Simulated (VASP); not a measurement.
EuMg2Bi2, 5 atoms in the cell. Symmetry: P-3m1, No. 164, trigonal system. Conventional cell: a = 4.813 Å, b = 4.813 Å, c = 7.859 Å, α = 90.00°, β = 90.00°, γ = 120.00°. Eu (site symmetry -3m) is surrounded by 6 Bi at 3.40 Å. Mg (site symmetry 3m) is surrounded by 4 Bi at 2.94 to 3.00 Å. Bi (site symmetry 3m) has 4 Mg at 2.94 to 3.00 Å as nearest neighbours. The cell is a database's computed one.

| Quantity | Value |
| --- | --- |
| Program | VASP 6.6.1 |
| Task | single point |
| Functional | PBE |
| Potentials or basis | VASP PAW PBE potentials, release 64 (Eu, Mg, Bi_d) |
| Cutoff | 520 eV |
| k mesh | 6 × 6 × 2 |
| Occupations | gaussian, width 0.1 eV |
| Spin | collinear spin, typed start |
| Starting moments | [7.0, 0.0, 0.0, 0.0, 0.0] μB |
| Dipole correction | no |
| Further INCAR settings | ALGO = Normal; EDIFF = 1e-07; NBANDS = 38 |

Potentials or basis: VASP PAW PBE potentials, release 64 (Eu, Mg, Bi_d).

Command:

```sh
$ cat potpaw_PBE.64/Eu/POTCAR potpaw_PBE.64/Mg/POTCAR potpaw_PBE.64/Bi_d/POTCAR > POTCAR
$ mpirun -np 1 vasp_std > vasp.out
```

Hardware: 1 thread of Intel(R) Xeon(R) Platinum 8488C (Sapphire Rapids), on a shared host.

Task: How long does it take, and how much memory?

Result: Wall time 4.5 min on 1 thread of Intel(R) Xeon(R) Platinum 8488C (Sapphire Rapids) (shared host), peak memory 0.42 GiB. Counts: scf iterations 23, k points 14.
